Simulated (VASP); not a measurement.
# Ag3Au (Pm-3m) in VASP: notebook

The runs below take Ag3Au through single point, with PBEsol.

Program: VASP 6.6.1. These are calculated values, not measurements. Logs are shortened: lines on timing, memory, paths and dates and some standing lists are left out, and cuts for length are marked.

## Step 1: The cell of the first run

It takes space group Pm-3m (No. 221, cubic). Conventional cell: a = 4.111 Å, b = 4.111 Å, c = 4.111 Å, α = 90.00°, β = 90.00°, γ = 90.00°. Within 3.8 Å of Ag (site symmetry 4/mmm) lie 8 Ag at 2.91 Å and 4 Au at 2.91 Å. Within 3.8 Å of Au (site symmetry m-3m) lie 12 Ag at 2.91 Å.

## Step 2: Single point, PBEsol

Input file INCAR:

```
PREC     = Accurate       # precision mode
ENCUT    = 520            # plane-wave cutoff, eV
EDIFF    = 1E-6           # SCF threshold, eV
ISMEAR   = -1             # smearing method
SIGMA    = 0.1            # smearing width, eV
LREAL    = False          # projectors in reciprocal space
LASPH    = True           # aspherical terms in the spheres
NELM     = 100            # most SCF steps
ALGO     = Normal         # electronic algorithm
ISIF     = 2              # what is computed and relaxed
LWAVE    = False          # write WAVECAR
LCHARG   = True           # write CHGCAR
GGA      = PS             # functional
LELF     = True           # ELF
LVHAR    = True         
NBANDS   = 30             # bands
```

Input file KPOINTS:

```
regular mesh
0
Gamma
  6 6 6
```

Input file POSCAR:

```
Ag3Au
1.0
    4.1110930000      0.0000000000      0.0000000000
    0.0000000000      4.1110930000      0.0000000000
    0.0000000000      0.0000000000      4.1110930000
Ag Au
3 1
Direct
    0.5000000000      0.0000000000      0.5000000000
    0.0000000000      0.5000000000      0.5000000000
    0.5000000000      0.5000000000      0.0000000000
    0.0000000000      0.0000000000      0.0000000000
```

Potentials or basis: VASP PAW PBE potentials, release 64 (Ag, Au).

On the command line:

```bash
$ cat potpaw_PBE.64/Ag/POTCAR potpaw_PBE.64/Au/POTCAR > POTCAR
$ mpirun -np 1 vasp_std > vasp.out
```

OUTCAR:

```text
PREC = Accurate
   ENCUT = 520
   EDIFF = 1E-6
   ISMEAR = -1
   LREAL = False
   LASPH = True
   NELM = 100
   ISIF = 2
   GGA = PS

 ion  position               nearest neighbor table
   1  0.500  0.000  0.500-   2 2.91   3 2.91   4 2.91   3 2.91   4 2.91   2 2.91   3 2.91   3 2.91
                             2 2.91   4 2.91   4 2.91   2 2.91
   2  0.000  0.500  0.500-   1 2.91   3 2.91   4 2.91   3 2.91   4 2.91   1 2.91   4 2.91   4 2.91
                             1 2.91   3 2.91   3 2.91   1 2.91
   3  0.500  0.500  0.000-   1 2.91   2 2.91   4 2.91   1 2.91   2 2.91   1 2.91   4 2.91   1 2.91
                             2 2.91   4 2.91   2 2.91   4 2.91
   4  0.000  0.000  0.000-   1 2.91   2 2.91   3 2.91   1 2.91   2 2.91   2 2.91   3 2.91   2 2.91
                             1 2.91   3 2.91   1 2.91   3 2.91

  LATTYP: Found a simple cubic cell.
 ALAT       =     4.1110930000

  Lattice vectors:

 A1 = (   4.1110930000,   0.0000000000,   0.0000000000)
 A2 = (   0.0000000000,   4.1110930000,   0.0000000000)
 A3 = (   0.0000000000,   0.0000000000,   4.1110930000)

Analysis of symmetry for initial positions (statically):
=====================================================================
 Subroutine PRICEL returns:
 Original cell was already a primitive cell.

 Routine SETGRP: Setting up the symmetry group for a
 simple cubic supercell.

 Subroutine GETGRP returns: Found 48 space group operations
 (whereof 48 operations were pure point group operations)
 out of a pool of 48 trial point group operations.

The static configuration has the point symmetry O_h .

Analysis of symmetry for dynamics (positions and initial velocities):
=====================================================================
 Subroutine PRICEL returns:
 Original cell was already a primitive cell.

 Routine SETGRP: Setting up the symmetry group for a
 simple cubic supercell.

 Subroutine GETGRP returns: Found 48 space group operations
 (whereof 48 operations were pure point group operations)
 out of a pool of 48 trial point group operations.

The dynamic configuration has the point symmetry O_h .

 Subroutine INISYM returns: Found 48 space group operations
 (whereof 48 operations are pure point group operations),
 and found     1 'primitive' translations

----------------------------------------------------------------------------------------

                                     Primitive cell

  volume of cell :      69.4819

  direct lattice vectors                    reciprocal lattice vectors
     4.111093000  0.000000000  0.000000000     0.243244315  0.000000000  0.000000000
     0.000000000  4.111093000  0.000000000     0.000000000  0.243244315  0.000000000
     0.000000000  0.000000000  4.111093000     0.000000000  0.000000000  0.243244315

  length of vectors
     4.111093000  4.111093000  4.111093000     0.243244315  0.243244315  0.243244315

  position of ions in fractional coordinates (direct lattice)
     0.500000000  0.000000000  0.500000000
     0.000000000  0.500000000  0.500000000
     0.500000000  0.500000000  0.000000000
     0.000000000  0.000000000  0.000000000

  ion indices of the primitive-cell ions
   primitive index   ion index
                 1           1
                 2           2
                 3           3
                 4           4

----------------------------------------------------------------------------------------

 KPOINTS: regular mesh

Automatic generation of k-mesh.
 Grid dimensions read from file:
 generate k-points for:    6    6    6

 Generating k-lattice:

  Cartesian coordinates                     Fractional coordinates (reciprocal lattice)
     0.040540719  0.000000000  0.000000000     0.166666667  0.000000000  0.000000000
     0.000000000  0.040540719  0.000000000     0.000000000  0.166666667  0.000000000
     0.000000000  0.000000000  0.040540719     0.000000000  0.000000000  0.166666667

  Length of vectors
     0.040540719  0.040540719  0.040540719

  Shift w.r.t. Gamma in fractional coordinates (k-lattice)
     0.000000000  0.000000000  0.000000000

 Subroutine IBZKPT returns following result:
 ===========================================

 Found     20 irreducible k-points:

 Following reciprocal coordinates:
            Coordinates               Weight
  0.000000  0.000000  0.000000      1.000000
  0.166667  0.000000  0.000000      6.000000
  0.333333  0.000000  0.000000      6.000000
  0.500000  0.000000  0.000000      3.000000
  0.166667  0.166667  0.000000     12.000000
  0.333333  0.166667  0.000000     24.000000
[... 12 lines left out ...]
  0.500000  0.500000  0.333333      6.000000
  0.500000  0.500000  0.500000      1.000000
   k-points           NKPTS =     20   k-points in BZ     NKDIM =     20   number of bands    NBANDS=     30
   number of dos      NEDOS =    301   number of ions     NIONS =      4
   total plane-waves  NPLWV =  32768
   dimension x,y,z NGX =    32 NGY =   32 NGZ =   32
   dimension x,y,z NGXF=    64 NGYF=   64 NGZF=   64
   ions per type =               3   1
   NGX,Y,Z   is equivalent  to a cutoff of  12.94, 12.94, 12.94 a.u.
   NGXF,Y,Z  is equivalent  to a cutoff of  25.88, 25.88, 25.88 a.u.
 SYSTEM =  unknown system
   PREC   = accura    normal or accurate (medium, high low for compatibility)
   ISTART =      0    job   : 0-new  1-cont  2-samecut
   ICHARG =      2    charge: 1-file 2-atom 10-const
   ISPIN  =      1    spin polarized calculation?
   LNONCOLLINEAR =      F non collinear calculations
   LSORBIT =      F    spin-orbit coupling
   LASPH  =      T    aspherical Exc in radial PAW
   ENCUT  =  520.0 eV  38.22 Ry    6.18 a.u.   7.64  7.64  7.64*2*pi/ulx,y,z
   NELM   =    100;   NELMIN=  2; NELMDL= -5     # of ELM steps
   EDIFF  = 0.1E-05   stopping-criterion for ELM
   LREAL  =      F    real-space projection
   EDIFFG = 0.1E-04   stopping-criterion for IOM
   NSW    =      0    number of steps for IOM
   IBRION =     -1    ionic relax: 0-MD 1-quasi-New 2-CG
   NFREE  =      0    steps in history (QN), initial steepest desc. (CG)
   ISIF   =      2    stress and relaxation
   ISYM   =      2    0-nonsym 1-usesym 2-fastsym
   POTIM  = 0.5000    time-step for ionic-motion
   TEBEG  =    0.0;   TEEND  =   0.0 temperature during run
   PSTRESS=    0.0 pullay stress
   NELECT =      44.0000    total number of electrons
   NUPDOWN=      -1.0000    fix difference up-down
   EMIN   =  10.00;   EMAX   =-10.00  energy-range for DOS
   EFERMI =   0.00;   METHOD = LEGACY
   ISMEAR =    -1;   SIGMA  =   0.10  broadening in eV -4-tet -1-fermi 0-gaus
   EFERMI_NEDOS =   21; number of points for ismear=-14 and -15
   IALGO  =     38    algorithm
   IMIX   =      4    mixing-type and parameters
     AMIX     =   0.40;   BMIX     =  1.00
     AMIX_MAG =   1.60;   BMIX_MAG =  1.00
  volume/ion in A,a.u.               =      17.37       117.22
  Fermi-wavevector in a.u.,A,eV,Ry     =   1.405837  2.656647 26.890265  1.976379
  Thomas-Fermi vector in A             =   2.528258
   LORBIT       =      0    0 simple, 1 ext, 2 COOP (PROOUT), +10 PAW based schemes
   GGA     = PS    functional components
   LHFCALC =     F    Hartree Fock is set to
   AEXX    =    0.0000 exact exchange contribution
   IVDW    =     0    specifies the selected vdW correction
   LEPSILON=     F    determine dielectric tensor
   LRPA    =     F    only Hartree local field effects (RPA)
 non-spin polarized calculation
  energy-cutoff  :      520.00
  volume of cell :       69.48
 maximum number of plane-waves:      1890
 NGX is ok and might be reduce to    32
   NGX = 15   NGY = 15   NGZ = 15

 number of electron      43.9999990 magnetization

 Free energy of the ion-electron system (eV)
  ---------------------------------------------------
  ext. energy  EPLUGINS =         0.00000000
  ---------------------------------------------------
  free energy    TOTEN  =       -13.98999623 eV

  energy without entropy =      -13.93805368  energy(sigma->0) =      -13.96402496

 E-fermi :   8.1508     XC(G=0): -12.4207

 val. band max:        8.0714279331   @ k =   0.1667   0.0000   0.0000
 cond. band min:       8.1633104822   @ k =   0.3333   0.3333   0.1667
 fundamental gap:      0.0918825491
 Fermi energy:         8.1507954126

 k-point     1 :       0.0000    0.0000    0.0000
  band No.  band energies     occupation
      1      -0.0567      2.00000
      2       1.7883      2.00000
      3       1.7883      2.00000
      4       1.8180      2.00000
      5       1.9652      2.00000
      6       1.9652      2.00000
[... 22 lines left out ...]
     29      18.5282      0.00000
     30      18.5282      0.00000

 k-point     2 :       0.1667    0.0000    0.0000
  band No.  band energies     occupation
      1       0.2318      2.00000
      2       1.9112      2.00000
      3       1.9458      2.00000
      4       1.9726      2.00000
      5       2.0593      2.00000
      6       2.1098      2.00000
[... 22 lines left out ...]
     29      17.8491      0.00000
     30      17.8491      0.00000

 k-point     3 :       0.3333    0.0000    0.0000
  band No.  band energies     occupation
      1       1.0141      2.00000
      2       2.1667      2.00000
      3       2.3233      2.00000
      4       2.3296      2.00000
      5       2.3675      2.00000
      6       2.5395      2.00000
[... 22 lines left out ...]
     29      16.6306      0.00000
     30      17.2715      0.00000

 k-point     4 :       0.5000    0.0000    0.0000
  band No.  band energies     occupation
      1       1.6858      2.00000
      2       2.2658      2.00000
      3       2.5838      2.00000
      4       2.6220      2.00000
      5       2.6802      2.00000
      6       2.7279      2.00000
[... 484 lines left out ...]
     29      22.2417      0.00000
     30      22.2839      0.00000

 k-point    19 :       0.5000    0.5000    0.3333
  band No.  band energies     occupation
      1       1.6471      2.00000
      2       1.9803      2.00000
      3       1.9861      2.00000
      4       1.9861      2.00000
      5       3.4530      2.00000
      6       3.4530      2.00000
[... 22 lines left out ...]
     29      22.8495      0.00000
     30      22.8655      0.00000

 k-point    20 :       0.5000    0.5000    0.5000
  band No.  band energies     occupation
      1       1.4995      2.00000
      2       1.8337      2.00000
      3       1.8337      2.00000
      4       1.8337      2.00000
      5       3.4977      2.00000
      6       3.4977      2.00000
[... 22 lines left out ...]
     29      23.0596      0.00000
     30      23.0645      0.00000

------------------------ aborting loop because EDIFF is reached ----------------------------------------

  FORCE on cell =-STRESS in cart. coord.  units (eV):
  Direction    XX          YY          ZZ          XY          YZ          ZX
  --------------------------------------------------------------------------------------
  -------------------------------------------------------------------------------------
  Total       -2.0613109     -2.0613109     -2.0613109      0.0000000      0.0000000     -0.0000000
  in kB      -47.5315729    -47.5315729    -47.5315729      0.0000000      0.0000000     -0.0000000
  external PRESSURE =     -47.5315729 kB  Pullay stress =       0.0000000 kB

 VOLUME and BASIS-vectors are now :
 -----------------------------------------------------------------------------
  energy-cutoff  :      520.00
  volume of cell :       69.48
      direct lattice vectors                 reciprocal lattice vectors
     4.111093000  0.000000000  0.000000000     0.243244315  0.000000000  0.000000000
     0.000000000  4.111093000  0.000000000     0.000000000  0.243244315  0.000000000
     0.000000000  0.000000000  4.111093000     0.000000000  0.000000000  0.243244315

 POSITION                                       TOTAL-FORCE (eV/Angst)
 -----------------------------------------------------------------------------------
      2.05555      0.00000      2.05555         0.000000      0.000000      0.000000
      0.00000      2.05555      2.05555         0.000000      0.000000      0.000000
      2.05555      2.05555      0.00000         0.000000      0.000000      0.000000
      0.00000      0.00000      0.00000         0.000000      0.000000      0.000000
 -----------------------------------------------------------------------------------
    total drift:                                0.000000     -0.000000     -0.000000

  FREE ENERGIE OF THE ION-ELECTRON SYSTEM (eV)
  ---------------------------------------------------
  free  energy   TOTEN  =       -13.9899962341 eV

  energy  without entropy=      -13.9380536766  energy(sigma->0) =      -13.96402496
```

Wall time 61 s (1 thread of AMD EPYC 7R13, shared host); peak memory 0.16 GiB.

Results:

| Property | Result |
| --- | --- |
| Free energy | -13.9900 eV |
| Pressure | -4.8 GPa |
| Band gap on the k mesh | zero (band 22 reaches 9.64 eV, above the bottom of band 23 at 7.59 eV) |

Caveat: the PAW data sets were made with another functional, which shifts forces and pressure a little; spin-orbit coupling is left out, which moves the levels of the heavy elements.

## Step 3: Single point, PBEsol

Input file INCAR:

```
SYSTEM = Ag3Au
PREC = Accurate
ENCUT = 520
EDIFF = 1E-6
ISMEAR = -1
SIGMA = 0.1
LREAL = .False.
LASPH = .True.
NELM = 80
ALGO = Normal
ISIF = 2
LWAVE = .False.
LCHARG = .False.
GGA = PS
NBANDS = 30
```

Input file KPOINTS:

```
Automatic mesh
0
Gamma
  6 6 6
  0 0 0
```

POSCAR is that of step 2.

Potentials or basis: VASP PAW PBE potentials, release 64 (Ag, Au).

On the command line:

```bash
$ cat potpaw_PBE.64/Ag/POTCAR potpaw_PBE.64/Au/POTCAR > POTCAR
$ mpirun -np 1 vasp_std > vasp.out
```

OUTCAR:

```text
SYSTEM = Ag3Au
   PREC = Accurate
   ENCUT = 520
   EDIFF = 1E-6
   ISMEAR = -1
   LREAL = .False.
   LASPH = .True.
   NELM = 80
   ISIF = 2
   GGA = PS

 ion  position               nearest neighbor table
   1  0.500  0.000  0.500-   2 2.91   3 2.91   4 2.91   3 2.91   4 2.91   2 2.91   3 2.91   3 2.91
                             2 2.91   4 2.91   4 2.91   2 2.91
   2  0.000  0.500  0.500-   1 2.91   3 2.91   4 2.91   3 2.91   4 2.91   1 2.91   4 2.91   4 2.91
                             1 2.91   3 2.91   3 2.91   1 2.91
   3  0.500  0.500  0.000-   1 2.91   2 2.91   4 2.91   1 2.91   2 2.91   1 2.91   4 2.91   1 2.91
                             2 2.91   4 2.91   2 2.91   4 2.91
   4  0.000  0.000  0.000-   1 2.91   2 2.91   3 2.91   1 2.91   2 2.91   2 2.91   3 2.91   2 2.91
                             1 2.91   3 2.91   1 2.91   3 2.91

  LATTYP: Found a simple cubic cell.
 ALAT       =     4.1110930000

  Lattice vectors:

 A1 = (   4.1110930000,   0.0000000000,   0.0000000000)
 A2 = (   0.0000000000,   4.1110930000,   0.0000000000)
 A3 = (   0.0000000000,   0.0000000000,   4.1110930000)

Analysis of symmetry for initial positions (statically):
=====================================================================
 Subroutine PRICEL returns:
 Original cell was already a primitive cell.

 Routine SETGRP: Setting up the symmetry group for a
 simple cubic supercell.

 Subroutine GETGRP returns: Found 48 space group operations
 (whereof 48 operations were pure point group operations)
 out of a pool of 48 trial point group operations.

The static configuration has the point symmetry O_h .

Analysis of symmetry for dynamics (positions and initial velocities):
=====================================================================
 Subroutine PRICEL returns:
 Original cell was already a primitive cell.

[... 121 lines left out ...]
   ISMEAR =    -1;   SIGMA  =   0.10  broadening in eV -4-tet -1-fermi 0-gaus
   EFERMI_NEDOS =   21; number of points for ismear=-14 and -15
   IALGO  =     38    algorithm
   IMIX   =      4    mixing-type and parameters
     AMIX     =   0.40;   BMIX     =  1.00
     AMIX_MAG =   1.60;   BMIX_MAG =  1.00
  volume/ion in A,a.u.               =      17.37       117.22
  Fermi-wavevector in a.u.,A,eV,Ry     =   1.405837  2.656647 26.890265  1.976379
  Thomas-Fermi vector in A             =   2.528258
   LORBIT       =      0    0 simple, 1 ext, 2 COOP (PROOUT), +10 PAW based schemes
   GGA     = PS    functional components
   LHFCALC =     F    Hartree Fock is set to
   AEXX    =    0.0000 exact exchange contribution
   IVDW    =     0    specifies the selected vdW correction
   LEPSILON=     F    determine dielectric tensor
   LRPA    =     F    only Hartree local field effects (RPA)
 non-spin polarized calculation
  energy-cutoff  :      520.00
  volume of cell :       69.48
 maximum number of plane-waves:      1890
 NGX is ok and might be reduce to    32
   NGX = 15   NGY = 15   NGZ = 15

 number of electron      43.9999990 magnetization

 Free energy of the ion-electron system (eV)
  ---------------------------------------------------
  ext. energy  EPLUGINS =         0.00000000
  ---------------------------------------------------
  free energy    TOTEN  =       -13.98999623 eV

  energy without entropy =      -13.93805368  energy(sigma->0) =      -13.96402496

 E-fermi :   8.1508     XC(G=0): -12.4207

 val. band max:        8.0714279331   @ k =   0.1667   0.0000   0.0000
 cond. band min:       8.1633104822   @ k =   0.3333   0.3333   0.1667
 fundamental gap:      0.0918825491
 Fermi energy:         8.1507954126

 k-point     1 :       0.0000    0.0000    0.0000
  band No.  band energies     occupation
      1      -0.0567      2.00000
      2       1.7883      2.00000
      3       1.7883      2.00000
      4       1.8180      2.00000
      5       1.9652      2.00000
      6       1.9652      2.00000
[... 649 lines left out ...]
     29      23.0596      0.00000
     30      23.0645      0.00000

------------------------ aborting loop because EDIFF is reached ----------------------------------------

  FORCE on cell =-STRESS in cart. coord.  units (eV):
  Direction    XX          YY          ZZ          XY          YZ          ZX
  --------------------------------------------------------------------------------------
  -------------------------------------------------------------------------------------
  Total       -2.0613109     -2.0613109     -2.0613109      0.0000000      0.0000000     -0.0000000
  in kB      -47.5315729    -47.5315729    -47.5315729      0.0000000      0.0000000     -0.0000000
  external PRESSURE =     -47.5315729 kB  Pullay stress =       0.0000000 kB

 VOLUME and BASIS-vectors are now :
 -----------------------------------------------------------------------------
  energy-cutoff  :      520.00
  volume of cell :       69.48
      direct lattice vectors                 reciprocal lattice vectors
     4.111093000  0.000000000  0.000000000     0.243244315  0.000000000  0.000000000
     0.000000000  4.111093000  0.000000000     0.000000000  0.243244315  0.000000000
     0.000000000  0.000000000  4.111093000     0.000000000  0.000000000  0.243244315

 POSITION                                       TOTAL-FORCE (eV/Angst)
 -----------------------------------------------------------------------------------
      2.05555      0.00000      2.05555         0.000000      0.000000      0.000000
      0.00000      2.05555      2.05555         0.000000      0.000000      0.000000
      2.05555      2.05555      0.00000         0.000000      0.000000      0.000000
      0.00000      0.00000      0.00000         0.000000      0.000000      0.000000
 -----------------------------------------------------------------------------------
    total drift:                                0.000000     -0.000000     -0.000000

  FREE ENERGIE OF THE ION-ELECTRON SYSTEM (eV)
  ---------------------------------------------------
  free  energy   TOTEN  =       -13.9899962341 eV

  energy  without entropy=      -13.9380536766  energy(sigma->0) =      -13.96402496
```

Run time: 59 s. Hardware: 1 thread of AMD EPYC 7R13, shared host; peak memory 0.16 GiB.

Results:

| Quantity | Value |
| --- | --- |
| Free energy | -13.9900 eV |
| Pressure | -4.8 GPa |
| Band gap on the k mesh | zero (band 22 reaches 9.64 eV, above the bottom of band 23 at 7.59 eV) |

Caveat: the PAW data sets were made with another functional, which shifts forces and pressure a little; spin-orbit coupling is left out, which moves the levels of the heavy elements.
